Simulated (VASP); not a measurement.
# YIn (P4/mmm) in VASP: a series of runs, part 2 of 2

VASP 6.6.1. Earlier steps stand in the parts before.

### 3 Single point, PBEsol (25.45 Å³/atom)

The input, INCAR:

```
PREC     = Accurate       # precision mode
ENCUT    = 520            # plane-wave cutoff, eV
EDIFF    = 1E-6           # SCF threshold, eV
ISMEAR   = 0              # smearing method
SIGMA    = 0.15           # smearing width, eV
LREAL    = F              # projectors in reciprocal space
LASPH    = T              # aspherical terms in the spheres
NELM     = 80             # most SCF steps
ALGO     = Fast           # electronic algorithm
ISIF     = 2              # what is computed and relaxed
LWAVE    = F              # write WAVECAR
LCHARG   = T              # write CHGCAR
GGA      = PS             # functional
LELF     = T              # ELF
LVHAR    = T            
NBANDS   = 19             # bands
```

The input, KPOINTS:

```
regular mesh
0
Gamma
  14 14 14
```

The input, POSCAR:

```
YIn
1.0
    3.6213342663      0.0000000000      0.0000000000
    0.0000000000      3.6213342663      0.0000000000
    0.0000000000      0.0000000000      3.8820703335
Y In
1 1
Direct
    0.5000000000      0.5000000000      0.5000000000
    0.0000000000      0.0000000000      0.0000000000
```

Potentials or basis: VASP PAW PBE potentials, release 64 (Y_sv, In_d).

Command:

```bash
> cat potpaw_PBE.64/Y_sv/POTCAR potpaw_PBE.64/In_d/POTCAR > POTCAR
> mpirun -np 1 vasp_std > vasp.out
```

OUTCAR:

```text
PREC = Accurate
   ENCUT = 520
   EDIFF = 1E-6
   ISMEAR = 0
   LREAL = F
   LASPH = T
   NELM = 80
   ISIF = 2
   GGA = PS

 ion  position               nearest neighbor table
   1  0.500  0.500  0.500-   2 3.21   2 3.21   2 3.21   2 3.21   2 3.21   2 3.21   2 3.21   2 3.21

   2  0.000  0.000  0.000-   1 3.21   1 3.21   1 3.21   1 3.21   1 3.21   1 3.21   1 3.21   1 3.21

  LATTYP: Found a simple tetragonal cell.
 ALAT       =     3.6213342663
 C/A-ratio  =     1.0720000000

  Lattice vectors:

 A1 = (   3.6213342663,   0.0000000000,   0.0000000000)
 A2 = (   0.0000000000,   3.6213342663,   0.0000000000)
 A3 = (   0.0000000000,   0.0000000000,   3.8820703335)

Analysis of symmetry for initial positions (statically):
=====================================================================
 Subroutine PRICEL returns:
 Original cell was already a primitive cell.

 Routine SETGRP: Setting up the symmetry group for a
 simple tetragonal supercell.

 Subroutine GETGRP returns: Found 16 space group operations
 (whereof 16 operations were pure point group operations)
 out of a pool of 16 trial point group operations.

The static configuration has the point symmetry D_4h.

Analysis of symmetry for dynamics (positions and initial velocities):
=====================================================================
 Subroutine PRICEL returns:
 Original cell was already a primitive cell.

 Routine SETGRP: Setting up the symmetry group for a
 simple tetragonal supercell.

 Subroutine GETGRP returns: Found 16 space group operations
 (whereof 16 operations were pure point group operations)
 out of a pool of 16 trial point group operations.

The dynamic configuration has the point symmetry D_4h.

 Subroutine INISYM returns: Found 16 space group operations
 (whereof 16 operations are pure point group operations),
 and found     1 'primitive' translations

----------------------------------------------------------------------------------------

                                     Primitive cell

  volume of cell :      50.9097

  direct lattice vectors                    reciprocal lattice vectors
     3.621334266  0.000000000  0.000000000     0.276141313  0.000000000  0.000000000
     0.000000000  3.621334266  0.000000000     0.000000000  0.276141313  0.000000000
     0.000000000  0.000000000  3.882070334     0.000000000  0.000000000  0.257594509

  length of vectors
     3.621334266  3.621334266  3.882070334     0.276141313  0.276141313  0.257594509

  position of ions in fractional coordinates (direct lattice)
     0.500000000  0.500000000  0.500000000
     0.000000000  0.000000000  0.000000000

  ion indices of the primitive-cell ions
   primitive index   ion index
                 1           1
                 2           2

----------------------------------------------------------------------------------------

 KPOINTS: regular mesh

Automatic generation of k-mesh.
 Grid dimensions read from file:
 generate k-points for:   14   14   14

 Generating k-lattice:

  Cartesian coordinates                     Fractional coordinates (reciprocal lattice)
     0.019724380  0.000000000  0.000000000     0.071428571  0.000000000  0.000000000
     0.000000000  0.019724380  0.000000000     0.000000000  0.071428571  0.000000000
     0.000000000  0.000000000  0.018399608     0.000000000  0.000000000  0.071428571

  Length of vectors
     0.019724380  0.019724380  0.018399608

  Shift w.r.t. Gamma in fractional coordinates (k-lattice)
     0.000000000  0.000000000  0.000000000

 Subroutine IBZKPT returns following result:
 ===========================================

 Found    288 irreducible k-points:

 Following reciprocal coordinates:
            Coordinates               Weight
  0.000000  0.000000  0.000000      1.000000
  0.071429  0.000000  0.000000      4.000000
  0.142857  0.000000  0.000000      4.000000
  0.214286  0.000000  0.000000      4.000000
  0.285714  0.000000  0.000000      4.000000
  0.357143  0.000000  0.000000      4.000000
[... 16 lines left out ...]
  0.285714  0.214286  0.000000      8.000000
  0.357143  0.214286  0.000000      8.000000
 [... further k-points ...]
   k-points           NKPTS =    288   k-points in BZ     NKDIM =    288   number of bands    NBANDS=     19
   number of dos      NEDOS =    301   number of ions     NIONS =      2
   total plane-waves  NPLWV =  23520
   dimension x,y,z NGX =    28 NGY =   28 NGZ =   30
   dimension x,y,z NGXF=    56 NGYF=   56 NGZF=   60
   ions per type =               1   1
   NGX,Y,Z   is equivalent  to a cutoff of  12.85, 12.85, 12.85 a.u.
   NGXF,Y,Z  is equivalent  to a cutoff of  25.71, 25.71, 25.69 a.u.
 SYSTEM =  unknown system
   PREC   = accura    normal or accurate (medium, high low for compatibility)
   ISTART =      0    job   : 0-new  1-cont  2-samecut
   ICHARG =      2    charge: 1-file 2-atom 10-const
   ISPIN  =      1    spin polarized calculation?
   LNONCOLLINEAR =      F non collinear calculations
   LSORBIT =      F    spin-orbit coupling
   LASPH  =      T    aspherical Exc in radial PAW
   ENCUT  =  520.0 eV  38.22 Ry    6.18 a.u.   6.73  6.73  7.22*2*pi/ulx,y,z
   NELM   =     80;   NELMIN=  2; NELMDL= -5     # of ELM steps
   EDIFF  = 0.1E-05   stopping-criterion for ELM
   LREAL  =      F    real-space projection
   EDIFFG = 0.1E-04   stopping-criterion for IOM
   NSW    =      0    number of steps for IOM
   IBRION =     -1    ionic relax: 0-MD 1-quasi-New 2-CG
   NFREE  =      0    steps in history (QN), initial steepest desc. (CG)
   ISIF   =      2    stress and relaxation
   ISYM   =      2    0-nonsym 1-usesym 2-fastsym
   POTIM  = 0.5000    time-step for ionic-motion
   TEBEG  =    0.0;   TEEND  =   0.0 temperature during run
   PSTRESS=    0.0 pullay stress
   NELECT =      24.0000    total number of electrons
   NUPDOWN=      -1.0000    fix difference up-down
   EMIN   =  10.00;   EMAX   =-10.00  energy-range for DOS
   EFERMI =   0.00;   METHOD = LEGACY
   ISMEAR =     0;   SIGMA  =   0.15  broadening in eV -4-tet -1-fermi 0-gaus
   EFERMI_NEDOS =   21; number of points for ismear=-14 and -15
   IALGO  =     68    algorithm
   IMIX   =      4    mixing-type and parameters
     AMIX     =   0.40;   BMIX     =  1.00
     AMIX_MAG =   1.60;   BMIX_MAG =  1.00
  volume/ion in A,a.u.               =      25.45       171.78
  Fermi-wavevector in a.u.,A,eV,Ry     =   1.274124  2.407745 22.087589  1.623392
  Thomas-Fermi vector in A             =   2.406909
   LORBIT       =      0    0 simple, 1 ext, 2 COOP (PROOUT), +10 PAW based schemes
   GGA     = PS    functional components
   LHFCALC =     F    Hartree Fock is set to
   AEXX    =    0.0000 exact exchange contribution
   IVDW    =     0    specifies the selected vdW correction
   LEPSILON=     F    determine dielectric tensor
   LRPA    =     F    only Hartree local field effects (RPA)
 non-spin polarized calculation
 RMM-DIIS sequential band-by-band and
 Gauss-broadening in eV      SIGMA  =   0.15
  energy-cutoff  :      520.00
  volume of cell :       50.91
 maximum number of plane-waves:      1400
 NGX is ok and might be reduce to    28
   NGX = 13   NGY = 13   NGZ = 15

 number of electron      23.9999986 magnetization

 Free energy of the ion-electron system (eV)
  ---------------------------------------------------
  ext. energy  EPLUGINS =         0.00000000
  ---------------------------------------------------
  free energy    TOTEN  =       -10.92177754 eV

  energy without entropy =      -10.91050389  energy(sigma->0) =      -10.91614072

 E-fermi :   6.1782     XC(G=0): -10.5771

 val. band max:        6.1761773521   @ k =   0.4286   0.0000   0.4286
 cond. band min:       6.1815611225   @ k =   0.5000   0.1429   0.0714
 fundamental gap:      0.0053837704
 Fermi energy:         6.1782404812

 k-point     1 :       0.0000    0.0000    0.0000
  band No.  band energies     occupation
      1     -36.5609      2.00000
      2     -16.5620      2.00000
      3     -16.4661      2.00000
      4     -16.4661      2.00000
      5      -8.2197      2.00000
      6      -8.1810      2.00000
[... 11 lines left out ...]
     18      10.1003      0.00000
     19      13.1937      0.00000

 k-point     2 :       0.0714    0.0000    0.0000
  band No.  band energies     occupation
      1     -36.5599      2.00000
      2     -16.5608      2.00000
      3     -16.4822      2.00000
      4     -16.4650      2.00000
      5      -8.2133      2.00000
      6      -8.1774      2.00000
[... 476 lines left out ...]
 k-point    24 :       0.3571    0.2143    0.0000
  band No.  band energies     occupation
      1     -36.5364      2.00000
      2     -16.7034      2.00000
      3     -16.5614      2.00000
      4     -16.5290      2.00000
      5      -8.1446      2.00000
      6      -8.1346      2.00000
[... 11 lines left out ...]
     18      13.3056      0.00000
     19      13.7415      0.00000

 [... further k-points ...]
[... 5 lines left out ...]
  --------------------------------------------------------------------------------------
  -------------------------------------------------------------------------------------
  Total        0.0090317      0.0090317     -0.0635501      0.0000000      0.0000000      0.0000000
  in kB        0.2842355      0.2842355     -1.9999814      0.0000000      0.0000000      0.0000000
  external PRESSURE =      -0.4771701 kB  Pullay stress =       0.0000000 kB

 VOLUME and BASIS-vectors are now :
 -----------------------------------------------------------------------------
  energy-cutoff  :      520.00
  volume of cell :       50.91
      direct lattice vectors                 reciprocal lattice vectors
     3.621334266  0.000000000  0.000000000     0.276141313  0.000000000  0.000000000
     0.000000000  3.621334266  0.000000000     0.000000000  0.276141313  0.000000000
     0.000000000  0.000000000  3.882070334     0.000000000  0.000000000  0.257594509

 POSITION                                       TOTAL-FORCE (eV/Angst)
 -----------------------------------------------------------------------------------
      1.81067      1.81067      1.94104         0.000000      0.000000      0.000000
      0.00000      0.00000      0.00000         0.000000      0.000000      0.000000
 -----------------------------------------------------------------------------------
    total drift:                               -0.000000      0.000000      0.000000

  FREE ENERGIE OF THE ION-ELECTRON SYSTEM (eV)
  ---------------------------------------------------
  free  energy   TOTEN  =       -10.9217775414 eV

  energy  without entropy=      -10.9105038897  energy(sigma->0) =      -10.91614072
```

Run time: 10 min. Hardware: 1 thread of Intel Xeon 8259CL, shared host; peak memory 0.42 GiB.

Results:

| Property | Result |
| --- | --- |
| Free energy | -10.9218 eV |
| Pressure | 0.0 GPa |
| Band gap on the k mesh | zero (bands 12 and 13 overlap by 2.73 eV) |

Caveat: the PAW data sets were made with another functional, which shifts forces and pressure a little; spin-orbit coupling is left out, which moves the levels of the heavy elements.

### 4 Single point, PBEsol (25.45 Å³/atom)

The input, INCAR:

```
PREC = Accurate ; ENCUT = 520
EDIFF = 1E-6 ; ISMEAR = 0
SIGMA = 0.15 ; LREAL = F
LASPH = T ; NELM = 80
ALGO = Fast ; ISIF = 2
LWAVE = F ; LCHARG = T
GGA = PS ; LELF = T
LVHAR = T ; NBANDS = 19
```

The input, KPOINTS:

```
Automatic mesh
0
Gamma
  14 14 14
```

The input, POSCAR:

```
YIn
1.0
    3.4572435359      0.0000000000      0.0000000000
    0.0000000000      3.4572435359      0.0000000000
    0.0000000000      0.0000000000      4.2593240362
Y In
1 1
Direct
    0.5000000000      0.5000000000      0.5000000000
    0.0000000000      0.0000000000      0.0000000000
```

Command:

```bash
> cat potpaw_PBE.64/Y_sv/POTCAR potpaw_PBE.64/In_d/POTCAR > POTCAR
> mpirun -np 1 vasp_std > vasp.out
```

Run time: 14 min. Hardware: 1 thread of Intel Xeon 8259CL, shared host; peak memory 0.43 GiB.

Results (log left out):

* Free energy: -10.9290 eV
* Pressure: -0.1 GPa
* Band gap on the k mesh: zero (bands 12 and 13 overlap by 2.41 eV)

Stress tensor (GPa, compression positive):
```
 0.00  0.00  0.00
 0.00  0.00  0.00
 0.00  0.00 -0.20
```

Levels at points of the mesh, in eV from the Fermi level:
| k point | band 9 | band 10 | band 11 | band 12 | band 13 | band 14 | band 15 | band 16 |
| --- | --- | --- | --- | --- | --- | --- | --- | --- |
| (0.00, 0.00, 0.00) | -14.10 | -8.16 | -0.67 | -0.25 | 0.94 | 3.57 | 3.57 | 4.60 |
| (0.50, 0.00, 0.00) | -14.04 | -5.17 | -3.96 | -0.82 | 0.23 | 1.81 | 3.74 | 5.43 |
| (0.50, 0.50, 0.00) | -13.95 | -4.28 | -0.93 | -0.93 | 0.40 | 1.38 | 1.38 | 3.75 |
| (0.00, 0.00, 0.50) | -14.09 | -6.53 | -4.33 | -0.15 | 1.69 | 1.69 | 2.65 | 4.57 |
| (0.50, 0.00, 0.50) | -14.01 | -5.43 | -1.99 | -1.01 | -0.53 | 2.62 | 3.28 | 3.57 |
| (0.50, 0.50, 0.50) | -13.95 | -2.44 | -2.38 | -2.38 | -2.06 | 3.86 | 3.89 | 4.40 |

Caveat: the PAW data sets were made with another functional, which shifts forces and pressure a little; spin-orbit coupling is left out, which moves the levels of the heavy elements.

### 5 Single point, PBEsol (28.17 Å³/atom)

This run uses another cell than the first one, of 28.17 Å³/atom.

The input, INCAR:

```
  ALGO = Fast
  EDIFF = 1E-6
  ENCUT = 520
  GGA = PS
  ISIF = 2
  ISMEAR = 0
  LASPH = T
  LCHARG = F
  LREAL = F
  LWAVE = F
  NBANDS = 19
  NELM = 100
  PREC = Accurate
  SIGMA = 0.15
```

The input, KPOINTS:

```
k-points
0
Gamma
  14 14 14
```

The input, POSCAR:

```
YIn
1.0
    4.0154348868      0.0000000000      0.0000000000
    0.0000000000      4.0154348868      0.0000000000
    0.0000000000      0.0000000000      3.4942314385
Y In
1 1
Direct
    0.5000000000      0.5000000000      0.5000000000
    0.0000000000      0.0000000000      0.0000000000
```

Command:

```bash
> cat potpaw_PBE.64/Y_sv/POTCAR potpaw_PBE.64/In_d/POTCAR > POTCAR
> mpirun -np 1 vasp_std > vasp.out
```

Wall time 6.6 min (1 thread of Intel Xeon Platinum 8488C (Sapphire Rapids), shared host); peak memory 0.45 GiB.

The run converged. Its results:

```yaml
Free_energy: -10.7864 eV
Pressure: -5.1 GPa
Band_gap_on_the_k_mesh: zero (bands 12 and 13 overlap by 2.71 eV)
```

Stress tensor (GPa, compression positive):
```
-6.11  0.00  0.00
 0.00 -6.11  0.00
 0.00  0.00 -3.05
```

Levels at points of the mesh, in eV from the Fermi level:
```csv
k point,band 8,band 9,band 10,band 11,band 12,band 13,band 14,band 15,band 16,band 17
"(0.00, 0.00, 0.00)",-14.15,-14.15,-7.76,-0.34,-0.27,2.04,2.04,2.81,3.67,3.67
"(0.50, 0.00, 0.00)",-14.14,-14.14,-5.90,-3.98,0.00,0.06,1.92,3.64,3.69,5.66
"(0.50, 0.50, 0.00)",-14.17,-14.09,-5.56,-1.66,-1.66,-0.83,2.87,2.87,3.90,4.27
"(0.00, 0.00, 0.50)",-14.17,-14.07,-4.91,-3.68,0.23,0.23,0.54,3.04,5.57,6.23
"(0.50, 0.00, 0.50)",-14.15,-14.04,-4.69,-1.55,-0.88,-0.10,1.48,2.03,3.91,4.22
"(0.50, 0.50, 0.50)",-14.08,-14.03,-2.51,-2.26,-2.20,-2.20,3.50,3.50,3.79,4.16
```

Caveat: the cell stands under tension; the PAW data sets were made with another functional, which shifts forces and pressure a little; spin-orbit coupling is left out, which moves the levels of the heavy elements.

### 6 Single point, PBEsol (28.17 Å³/atom)

This run uses another cell than the first one, of 28.17 Å³/atom.

The input, INCAR:

```
  PREC = Accurate
  ENCUT = 520
  EDIFF = 1E-7
  ISMEAR = 0
  SIGMA = 0.15
  LREAL = False
  LASPH = True
  NELM = 100
  ALGO = Fast
  ISIF = 2
  LWAVE = False
  LCHARG = False
  GGA = PS
  NBANDS = 19
```

The input, KPOINTS:

```
Automatic mesh
0
Gamma
  14 14 14
```

The input, POSCAR:

```
YIn
1.0
    3.3358791033      0.0000000000      0.0000000000
    0.0000000000      3.3358791033      0.0000000000
    0.0000000000      0.0000000000      5.0628637151
Y In
1 1
Direct
    0.5000000000      0.5000000000      0.5000000000
    0.0000000000      0.0000000000      0.0000000000
```

Potentials or basis: VASP PAW PBE potentials, release 64 (Y_sv, In_d).

Command:

```bash
> cat potpaw_PBE.64/Y_sv/POTCAR potpaw_PBE.64/In_d/POTCAR > POTCAR
> mpirun -np 1 vasp_std > vasp.out
```

It took 10 min on 1 thread of Intel Xeon Platinum 8488C (Sapphire Rapids), shared host; peak memory 0.47 GiB.

It converged, with:

```yaml
Free_energy: -10.6504 eV
Pressure: -5.7 GPa
Band_gap_on_the_k_mesh: zero (bands 12 and 13 overlap by 2.03 eV)
```

Stress tensor (GPa, compression positive):
```
 -3.13   0.00   0.00
  0.00  -3.13   0.00
  0.00   0.00 -10.96
```

Levels at points of the mesh, in eV from the Fermi level:
| k point | band 10 | band 11 | band 12 | band 13 | band 14 | band 15 |
| --- | --- | --- | --- | --- | --- | --- |
| (0.00, 0.00, 0.00) | -7.74 | -1.42 | -0.66 | -0.29 | 3.60 | 3.60 |
| (0.50, 0.00, 0.00) | -4.60 | -3.37 | -1.42 | 0.11 | 2.54 | 3.80 |
| (0.50, 0.50, 0.00) | -3.16 | -0.35 | -0.35 | 0.86 | 0.86 | 1.14 |
| (0.00, 0.00, 0.50) | -6.84 | -4.27 | -0.28 | 0.91 | 2.74 | 2.74 |
| (0.50, 0.00, 0.50) | -4.96 | -2.12 | -0.70 | -0.70 | 2.23 | 2.77 |
| (0.50, 0.50, 0.50) | -2.04 | -1.61 | -1.61 | -1.47 | 2.86 | 3.88 |

Caveat: the stress differs along the axes, from -11 to -3 GPa; the PAW data sets were made with another functional, which shifts forces and pressure a little; spin-orbit coupling is left out, which moves the levels of the heavy elements.

### 7 The runs side by side

| cell | further INCAR settings | gap on the mesh (eV) | pressure (GPa) |
| --- | --- | --- | --- |
| a = 3.378, b = 3.378, c = 4.461 Å, 2 atoms | ALGO = Fast; EDIFF = 1e-07; NBANDS = 19 | none | -0.5 |
| a = 3.621, b = 3.621, c = 3.882 Å, 2 atoms | ALGO = Fast; EDIFF = 1e-06; NBANDS = 19 | none | 0.0 |
| a = 3.457, b = 3.457, c = 4.259 Å, 2 atoms | ALGO = Fast; EDIFF = 1e-06; NBANDS = 19 | none | -0.1 |
| a = 4.015, b = 4.015, c = 3.494 Å, 2 atoms | ALGO = Fast; EDIFF = 1e-06; NBANDS = 19 | none | -5.1 |
| a = 3.336, b = 3.336, c = 5.063 Å, 2 atoms | ALGO = Fast; EDIFF = 1e-07; NBANDS = 19 | none | -5.7 |

Alike in all rows: task single point; level PBEsol; potentials or basis VASP PAW PBE potentials, release 64 (Y_sv, In_d); no spin polarisation; k mesh 14 × 14 × 14; cutoff (eV) 520; smearing gaussian 0.15 eV.

Caveats: the PAW data sets were made with another functional, which shifts forces and pressure a little; spin-orbit coupling is left out, which moves the levels of the heavy elements; the cell stands under tension (at least some runs); the stress differs along the axes, from -11 to -3 GPa (at least some runs).

Total energies depend on the potentials used, so only differences within one code and one set of settings carry meaning.

The gap in the log of VASP goes by the Fermi energy; the results here count the filled bands.